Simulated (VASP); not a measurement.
# How U changes ZnCu2SnS4, part 3 of 3

Aim: follow the moments and the gap of ZnCu2SnS4 as U grows. The start is a cell from a database of measured crystal structures.

VASP 6.6.1, plane waves and PAW; the level of theory is named at each step.

So far. Step 8 (Series over U, start order fm, U 6): Energy at zero smearing: -88.83525 eV. Step 8 (Series over U, start order fm, U 6): The run ends at a pressure of -0.32 GPa, with forces up to 0.25 eV/Å.

### Step 9. Series over U, start order AFM, U 6

This step: r2SCAN, DFT+U (Cu d 6 eV), spin-polarised from an antiferromagnetic start; plane waves and PAW (Sn, Zn, Cu, S) (VASP 6.6.1).

INCAR reads:

```
SYSTEM = ZnCu2SnS4
PREC = Normal
ENCUT = 360
EDIFF = 1E-06
NELM = 150
ISMEAR = 0
SIGMA = 0.05
LREAL = .FALSE.
ALGO = Normal
METAGGA = R2SCAN
LASPH = .TRUE.
NBANDS = 40
ISPIN = 2
MAGMOM = 0 0 0.6 -0.6 0 0 0 0
LDAU = .TRUE.
LDAUTYPE = 4
LDAUL = -1 -1 2 -1
LDAUU = 0 0 6 0
LDAUJ = 0 0 0.5 0
LDAUPRINT = 1
LMAXMIX = 4
LORBIT = 11
LWAVE = .FALSE.
LCHARG = .FALSE.
AMIX = 0.2
BMIX = 1E-04
AMIX_MAG = 0.8
BMIX_MAG = 1E-04
NEDOS = 1200
```

POSCAR reads:

```
ZnCu2SnS4
1.0
   -2.7171000000      2.7171000000      5.4248000000
    2.7171000000     -2.7171000000      5.4248000000
    2.7171000000      2.7171000000     -5.4248000000
Sn Zn Cu S
1 1 2 4
Direct
    0.5000000000      0.5000000000      0.0000000000
    0.2500000000      0.7500000000      0.5000000000
    0.7500000000      0.2500000000      0.5000000000
    0.0000000000      0.0000000000      0.0000000000
    0.6279900000      0.6283900000      0.5128000000
    0.8848100000      0.3720100000      0.0004000000
    0.1155900000      0.1151900000      0.4872000000
    0.3716100000      0.8844100000      0.9996000000
```

KPOINTS reads:

```
Automatic mesh
0
Gamma
5 5 5
0 0 0
```

PAW data sets: Sn, Zn, Cu and S (PBE family, release 64).

Command:

```
$ mpirun -np 1 vasp_std
```

Log:

```text
[... set-up lines as in an earlier step ...]
 entering main loop
       N       E                     dE             d eps       ncg     rms          rms(c)
DAV:   1     0.413015895883E+03    0.41302E+03   -0.22004E+04  3360   0.137E+03
DAV:   2    -0.351365340323E+02   -0.44815E+03   -0.42416E+03  3592   0.350E+02
DAV:   3    -0.967897348551E+02   -0.61653E+02   -0.60430E+02  4248   0.151E+02
DAV:   4    -0.100304561398E+03   -0.35148E+01   -0.35011E+01  4536   0.365E+01
[...]
DAV:  15    -0.888352341217E+02   -0.91071E-05   -0.10492E-04  5360   0.984E-02    0.502E-02
DAV:  16    -0.888352492815E+02   -0.15160E-04   -0.30034E-05  5528   0.633E-02    0.223E-02
DAV:  17    -0.888352495403E+02   -0.25873E-06   -0.91271E-06  4880   0.469E-02
   1 F= -.88835250E+02 E0= -.88835250E+02  d E =-.169988E-10  mag=     0.0000
```

It took 2.8 min on 1 MPI rank of Intel Xeon 6975P-C (Granite Rapids), shared host; peak memory 0.29 GiB.

OUTCAR, selected parts (step 9):

```text
  Total       -0.2825917     -0.2825917     -0.4531452      0.0000057      0.0000000      0.0000000
  in kB       -2.8262791     -2.8262791     -4.5320321      0.0000572      0.0000000      0.0000000
  external PRESSURE =      -3.3948634 kB  Pullay stress =       0.0000000 kB

 POSITION                                       TOTAL-FORCE (eV/Angst)
 -----------------------------------------------------------------------------------
      0.00000      0.00000      5.42480         0.000000     -0.000000     -0.000000
      2.71710      0.00000      2.71240         0.000000     -0.000000     -0.000000
      0.00000      2.71710      2.71240         0.000000     -0.000000      0.000000
      0.00000      0.00000      0.00000         0.000000     -0.000000      0.000000
      1.39442      1.39224      4.03377         0.030818      0.230106     -0.084060
     -1.39224      1.39442      6.81583        -0.230106      0.030818      0.084060
      1.32268      1.32486     -1.39103        -0.030818     -0.230106     -0.084060
      4.10934      1.32268      1.39103         0.230106     -0.030818      0.084060
 -----------------------------------------------------------------------------------
    total drift:                                0.003485      0.003488      0.001393

  FREE ENERGIE OF THE ION-ELECTRON SYSTEM (eV)
  ---------------------------------------------------
  free  energy   TOTEN  =       -88.8352495403 eV

  energy  without entropy=      -88.8352495402  energy(sigma->0) =      -88.83524954

 magnetization (x)
# of ion       s       p       d       tot
------------------------------------------
    1        0.000   0.000   0.000   0.000
    2        0.000  -0.000   0.000  -0.000
    3       -0.000  -0.000  -0.000  -0.000
    4        0.000  -0.000   0.000   0.000
    5       -0.000  -0.000   0.000  -0.000
    6       -0.000  -0.000   0.000  -0.000
    7       -0.000  -0.000   0.000  -0.000
    8       -0.000  -0.000   0.000  -0.000
--------------------------------------------------
tot         -0.000  -0.000   0.000  -0.000

[... 2 parts as in an earlier step ...]

[... 1 further part left out ...]
[key lines of the parts left out:]
E-fermi :   3.9183
```

The density of states has structure finer than the step of the table below, so its rows give means over 0.5 eV, whole bins alone (the curve runs from -12.0 to 8.33 eV). Peaks (eV: height): total -6.95: 31.2, -3.72: 23.5, -3.07: 15.1, -2.43: 20.6; Sn s -7.84: 3.98, -6.71: 0.518, 2.18: 1.46, 2.43: 0.691; Sn p -4.20: 0.81, 3.72: 0.902, 4.04: 1.53, 4.45: 0.790; Zn s -5.58: 0.807, 3.72: 0.491, 3.96: 0.409, 4.37: 0.475; Zn p -3.07: 0.442, 6.07: 0.359, 6.47: 0.356, 6.71: 0.331.

Means over bins of 0.081 eV. The density of states by energy, zero at the valence-band top; means over each step; 7 of 11 lines; values in states/eV/cell:

| energy (eV) | total | Sn s | Sn p | Zn s | Zn p | Zn d | Cu s |
| --- | --- | --- | --- | --- | --- | --- | --- |
| -8.5 | 0 | 0 | 0 | 0 | 0 | 0 | 0 |
| -8.0 | 3.23 | 1.17 | 0.00112 | 0.0288 | 0.0177 | 0.539 | 0.0152 |
| -7.5 | 0.782 | 0.284 | 2.4e-4 | 0.00855 | 0.00435 | 0.136 | 0.00269 |
| -7.0 | 15.3 | 0.0695 | 0.0845 | 0.00850 | 0.00923 | 13.4 | 0.0389 |
| -6.5 | 4.70 | 0.209 | 0.0130 | 0.0121 | 0.00298 | 3.83 | 0.0137 |
| -6.0 | 0.887 | 8.2e-4 | 0.0664 | 0.123 | 0.00227 | 0.0230 | 0.0128 |
| -5.5 | 3.85 | 0.0147 | 0.238 | 0.459 | 0.0153 | 0.0736 | 0.116 |
| -5.0 | 4.35 | 0.00689 | 0.410 | 0.0410 | 0.0599 | 0.134 | 0.238 |
| -4.5 | 5.95 | 0.0112 | 0.511 | 0.0382 | 0.0507 | 0.203 | 0.252 |
| -4.0 | 11.9 | 0.0100 | 0.615 | 0.0374 | 0.0824 | 0.149 | 0.196 |
| -3.5 | 9.43 | 0.0132 | 0.219 | 0.0130 | 0.117 | 0.273 | 0.0846 |
| -3.0 | 7.66 | 0.0199 | 0.150 | 0.00425 | 0.212 | 0.399 | 0.0580 |
| -2.5 | 9.65 | 0.0336 | 0.0784 | 0.0135 | 0.0240 | 0.0230 | 0.0328 |
| -2.0 | 8.88 | 0.0325 | 0.187 | 0.0237 | 0.0744 | 0.0719 | 0.0349 |
| -1.5 | 8.58 | 0.0428 | 0.157 | 0.0455 | 0.0776 | 0.0819 | 0.0331 |
| -1.0 | 6.82 | 0.0237 | 0.0918 | 0.0229 | 0.0680 | 0.0666 | 0.0347 |
| -0.5 | 5.45 | 0.0125 | 0.0574 | 0.00916 | 0.0415 | 0.0747 | 0.0107 |
| 0.0 | 0.661 | 3.0e-4 | 0.00403 | 1.9e-4 | 0.00339 | 0.0145 | 2.1e-4 |
| 0.5 | 0 | 0 | 0 | 0 | 0 | 0 | 0 |
| 1.0 | 0.0296 | 0.00481 | 0 | 0.00101 | 0 | 8.8e-5 | 0.00182 |
| 1.5 | 0.163 | 0.0375 | 5.8e-4 | 6.9e-4 | 9.9e-4 | 8.1e-4 | 0.00258 |
| 2.0 | 2.91 | 0.648 | 0.0203 | 0.0161 | 0.0148 | 0.0198 | 0.0227 |
| 2.5 | 0.923 | 0.210 | 0.00662 | 0.00402 | 0.00624 | 0.00766 | 0.00260 |
| 3.0 | 0.559 | 2.7e-4 | 0.0851 | 0.00248 | 0.0130 | 0.00702 | 0.00147 |
| 3.5 | 3.50 | 0.00692 | 0.527 | 0.187 | 0.0620 | 0.0302 | 0.0577 |
| 4.0 | 4.93 | 0.0243 | 0.870 | 0.270 | 0.0726 | 0.0364 | 0.122 |
| 4.5 | 3.87 | 0.0238 | 0.557 | 0.177 | 0.0561 | 0.0287 | 0.129 |
| 5.0 | 3.78 | 0.0251 | 0.395 | 0.224 | 0.0718 | 0.0303 | 0.166 |
| 5.5 | 3.40 | 0.0135 | 0.159 | 0.103 | 0.0996 | 0.0359 | 0.336 |
| 6.0 | 4.79 | 0.0140 | 0.278 | 0.0635 | 0.175 | 0.0439 | 0.445 |
| 6.5 | 5.39 | 0.00878 | 0.338 | 0.0480 | 0.284 | 0.0560 | 0.274 |
| 7.0 | 1.71 | 0.00182 | 0.137 | 0.00737 | 0.0786 | 0.0200 | 0.0529 |
| 7.5 | 0.0556 | 0 | 0.0112 | 0 | 0.00229 | 5.1e-4 | 0 |
| 8.0 | 0 | 0 | 0 | 0 | 0 | 0 | 0 |

Energy at zero smearing: -88.83525 eV.

### Step 10. Series over U, start order fm, U 8

This step: r2SCAN, DFT+U (Cu d 8 eV), spin-polarised from a ferromagnetic start; plane waves and PAW (Sn, Zn, Cu, S) (VASP 6.6.1).

INCAR, as its differences from that of step 9:

```diff
@@ -13,8 +13,8 @@
 ISPIN = 2
-MAGMOM = 0 0 0.6 -0.6 0 0 0 0
+MAGMOM = 0 0 0.6 0.6 0 0 0 0
 LDAU = .TRUE.
-LDAUTYPE = 4
+LDAUTYPE = 2
 LDAUL = -1 -1 2 -1
-LDAUU = 0 0 6 0
-LDAUJ = 0 0 0.5 0
+LDAUU = 0 0 8 0
+LDAUJ = 0 0 0 0
 LDAUPRINT = 1
```

POSCAR is that of step 9.

KPOINTS is that of step 9.

Command:

```
$ mpirun -np 1 vasp_std
```

Log:

```text
[... set-up lines as in an earlier step ...]
 entering main loop
       N       E                     dE             d eps       ncg     rms          rms(c)
DAV:   1     0.414715041857E+03    0.41472E+03   -0.21951E+04  3360   0.137E+03
DAV:   2    -0.318140487352E+02   -0.44653E+03   -0.42276E+03  3568   0.351E+02
DAV:   3    -0.954916341184E+02   -0.63678E+02   -0.62510E+02  4136   0.155E+02
DAV:   4    -0.990204430243E+02   -0.35288E+01   -0.35153E+01  4464   0.358E+01
[...]
DAV:  16    -0.877242903613E+02   -0.76676E-05   -0.26625E-05  5432   0.750E-02    0.232E-02
DAV:  17    -0.877242891547E+02    0.12066E-05   -0.62997E-06  3848   0.717E-02    0.111E-02
DAV:  18    -0.877242894731E+02   -0.31840E-06   -0.27754E-06  3272   0.108E-02
   1 F= -.87724289E+02 E0= -.87724289E+02  d E =-.381278E-11  mag=     0.0000
```

Elapsed: 2.8 min, on 1 MPI rank; peak memory 0.29 GiB.

From OUTCAR (step 10):

```text
  Total       -0.2459108     -0.2459108     -0.4438244      0.0000042      0.0000000      0.0000000
  in kB       -2.4594234     -2.4594234     -4.4388125      0.0000415      0.0000000      0.0000000
  external PRESSURE =      -3.1192198 kB  Pullay stress =       0.0000000 kB

 POSITION                                       TOTAL-FORCE (eV/Angst)
 -----------------------------------------------------------------------------------
      0.00000      0.00000      5.42480         0.000000     -0.000000     -0.000000
      2.71710      0.00000      2.71240         0.000000     -0.000000      0.000000
      0.00000      2.71710      2.71240         0.000000     -0.000000     -0.000000
      0.00000      0.00000      0.00000         0.000000     -0.000000      0.000000
      1.39442      1.39224      4.03377         0.009449      0.166129     -0.065245
     -1.39224      1.39442      6.81583        -0.166129      0.009449      0.065245
      1.32268      1.32486     -1.39103        -0.009449     -0.166129     -0.065245
      4.10934      1.32268      1.39103         0.166129     -0.009449      0.065245
 -----------------------------------------------------------------------------------
    total drift:                                0.003510      0.003515      0.001451

  FREE ENERGIE OF THE ION-ELECTRON SYSTEM (eV)
  ---------------------------------------------------
  free  energy   TOTEN  =       -87.7242894731 eV

  energy  without entropy=      -87.7242894731  energy(sigma->0) =      -87.72428947

 magnetization (x)
# of ion       s       p       d       tot
------------------------------------------
    1       -0.000  -0.000   0.000  -0.000
    2       -0.000  -0.000   0.000  -0.000
    3       -0.000   0.000   0.000   0.000
    4       -0.000   0.000   0.000   0.000
    5        0.000   0.000   0.000   0.000
    6        0.000   0.000   0.000   0.000
    7        0.000   0.000   0.000   0.000
    8        0.000   0.000   0.000   0.000
--------------------------------------------------
tot          0.000   0.000   0.000   0.000

[... 2 parts as in an earlier step ...]

[... 1 further part left out ...]
[key lines of the parts left out:]
E-fermi :   3.6944
```

Energy at zero smearing: -87.72429 eV.

The run ends at a pressure of -0.31 GPa, with forces up to 0.18 eV/Å.

### Step 11. Series over U, start order AFM, U 8

This step: r2SCAN, DFT+U (Cu d 8 eV), spin-polarised from an antiferromagnetic start; plane waves and PAW (Sn, Zn, Cu, S) (VASP 6.6.1).

INCAR, as its differences from that of step 10:

```diff
@@ -13,3 +13,3 @@
 ISPIN = 2
-MAGMOM = 0 0 0.6 0.6 0 0 0 0
+MAGMOM = 0 0 0.6 -0.6 0 0 0 0
 LDAU = .TRUE.
```

POSCAR is that of step 10.

KPOINTS is that of step 10.

Command:

```
$ mpirun -np 1 vasp_std
```

Log:

```text
[... set-up lines as in an earlier step ...]
 entering main loop
       N       E                     dE             d eps       ncg     rms          rms(c)
DAV:   1     0.414103446839E+03    0.41410E+03   -0.22169E+04  3360   0.138E+03
DAV:   2    -0.314325288470E+02   -0.44554E+03   -0.42287E+03  3528   0.351E+02
DAV:   3    -0.953128445208E+02   -0.63880E+02   -0.62634E+02  4160   0.155E+02
DAV:   4    -0.990064099544E+02   -0.36936E+01   -0.36780E+01  4392   0.366E+01
[...]
DAV:  16    -0.877242851869E+02   -0.29668E-05   -0.24145E-05  4000   0.286E-02    0.293E-02
DAV:  17    -0.877242901093E+02   -0.49223E-05   -0.57207E-06  4240   0.557E-02    0.126E-02
DAV:  18    -0.877242903724E+02   -0.26315E-06   -0.40672E-06  3840   0.400E-02
   1 F= -.87724290E+02 E0= -.87724290E+02  d E =-.375239E-11  mag=    -0.0000
```

Elapsed: 2.8 min, on 1 MPI rank; peak memory 0.29 GiB.

From OUTCAR (step 11):

```text
  Total       -0.2327758     -0.2327758     -0.4306713      0.0000041      0.0000000      0.0000000
  in kB       -2.3280557     -2.3280557     -4.3072647      0.0000413      0.0000000      0.0000000
  external PRESSURE =      -2.9877921 kB  Pullay stress =       0.0000000 kB

 POSITION                                       TOTAL-FORCE (eV/Angst)
 -----------------------------------------------------------------------------------
      0.00000      0.00000      5.42480        -0.000000     -0.000000     -0.000000
      2.71710      0.00000      2.71240        -0.000000     -0.000000     -0.000000
      0.00000      2.71710      2.71240        -0.000000     -0.000000     -0.000000
      0.00000      0.00000      0.00000        -0.000000     -0.000000     -0.000000
      1.39442      1.39224      4.03377         0.009495      0.166539     -0.065435
     -1.39224      1.39442      6.81583        -0.166539      0.009495      0.065435
      1.32268      1.32486     -1.39103        -0.009495     -0.166539     -0.065435
      4.10934      1.32268      1.39103         0.166539     -0.009495      0.065435
 -----------------------------------------------------------------------------------
    total drift:                                0.003510      0.003515      0.001452

  FREE ENERGIE OF THE ION-ELECTRON SYSTEM (eV)
  ---------------------------------------------------
  free  energy   TOTEN  =       -87.7242903724 eV

  energy  without entropy=      -87.7242903724  energy(sigma->0) =      -87.72429037

 magnetization (x)
# of ion       s       p       d       tot
------------------------------------------
    1        0.000  -0.000   0.000   0.000
    2       -0.000  -0.000  -0.000  -0.000
    3       -0.000  -0.000  -0.000  -0.000
    4        0.000  -0.000  -0.000  -0.000
    5       -0.000   0.000   0.000   0.000
    6       -0.000   0.000   0.000   0.000
    7       -0.000   0.000   0.000   0.000
    8       -0.000   0.000   0.000   0.000
--------------------------------------------------
tot         -0.000   0.000  -0.000  -0.000

[... 2 parts as in an earlier step ...]

[... 1 further part left out ...]
[key lines of the parts left out:]
E-fermi :   3.6943
```

Energy at zero smearing: -87.72429 eV.

The run ends at a pressure of -0.30 GPa, with forces up to 0.18 eV/Å.

### Step 12. Summary

This step: DFT+U series, r2SCAN; plane waves and PAW (VASP 6.6.1).

This step runs nothing: it gathers the runs above.

Energies at different U are not comparable. U series, by row:

| U (eV) | J (eV) | LDAUTYPE | start | energy (eV/atom) | mean moment (μB) | gap on the mesh (eV) | pressure (GPa) |
| --- | --- | --- | --- | --- | --- | --- | --- |
| 0 | 0 | - | fm | -11.49 | 0 | 0.6202 | -0.4469 |
| 0 | 0 | - | afm | -11.49 | 0 | 0.6207 | -0.3687 |
| 3 | 0 | 2 | fm | -11.27 | 0 | 0.9155 | -0.3403 |
| 3 | 0 | 2 | afm | -11.27 | 0 | 0.9153 | -0.3793 |
| 5 | 0 | 2 | fm | -11.13 | 0 | 1.107 | -0.3067 |
| 5 | 0 | 2 | afm | -11.13 | 0 | 1.106 | -0.4174 |
| 6 | 0.5 | 4 | fm | -11.1 | 0 | 1.153 | -0.3155 |
| 6 | 0.5 | 4 | afm | -11.1 | 0 | 1.153 | -0.3395 |
| 8 | 0 | 2 | fm | -10.97 | 0 | 1.372 | -0.3119 |
| 8 | 0 | 2 | afm | -10.97 | 0 | 1.372 | -0.2988 |

### Step 13. Summary of results

```yaml
u_0_ev_j_0_ev_fm_start: mean size of the moments 0.00 μB
u_0_ev_j_0_ev_afm_start: mean size of the moments 0.00 μB
u_3_ev_j_0_ev_fm_start: mean size of the moments 0.00 μB
u_3_ev_j_0_ev_afm_start: mean size of the moments 0.00 μB
u_5_ev_j_0_ev_fm_start: mean size of the moments 0.00 μB
u_5_ev_j_0_ev_afm_start: mean size of the moments 0.00 μB
u_6_ev_j_0p5_ev_fm_start: mean size of the moments 0.00 μB
u_6_ev_j_0p5_ev_afm_start: mean size of the moments 0.00 μB
u_8_ev_j_0_ev_fm_start: mean size of the moments 0.00 μB
u_8_ev_j_0_ev_afm_start: mean size of the moments 0.00 μB
```

For the ferromagnetic start without J, from U = 0 to 8 eV the mean moment goes from 0.00 to 0.00 μB, the gap on the mesh from 0.62 to 1.37 eV, and the pressure goes from -0.4 to -0.3 GPa. A jump between neighbouring rows can also mean that the runs ended in different spin or orbital states. U acts inside the PAW spheres, so the same number means something else in a code with other projectors.

[Lines on the potential files, build, host, timing and source positions are cut from VASP's logs without a mark.]

[Logs are printed without paths, hosts, clocks, repeated set-up lines and the standing remarks that a program may print on its own settings, such as how far it seeks lower states.]

[Hosts, paths, dates, database ids (printed as entryN), source tags and the programs' standing remarks are cut or masked in the printed files.]

[Runs that stopped without an error message from VASP are left out.]

[In band tables of VASP the shares of atoms and orbitals are scaled to a sum of 1 inside the atoms' spheres.]
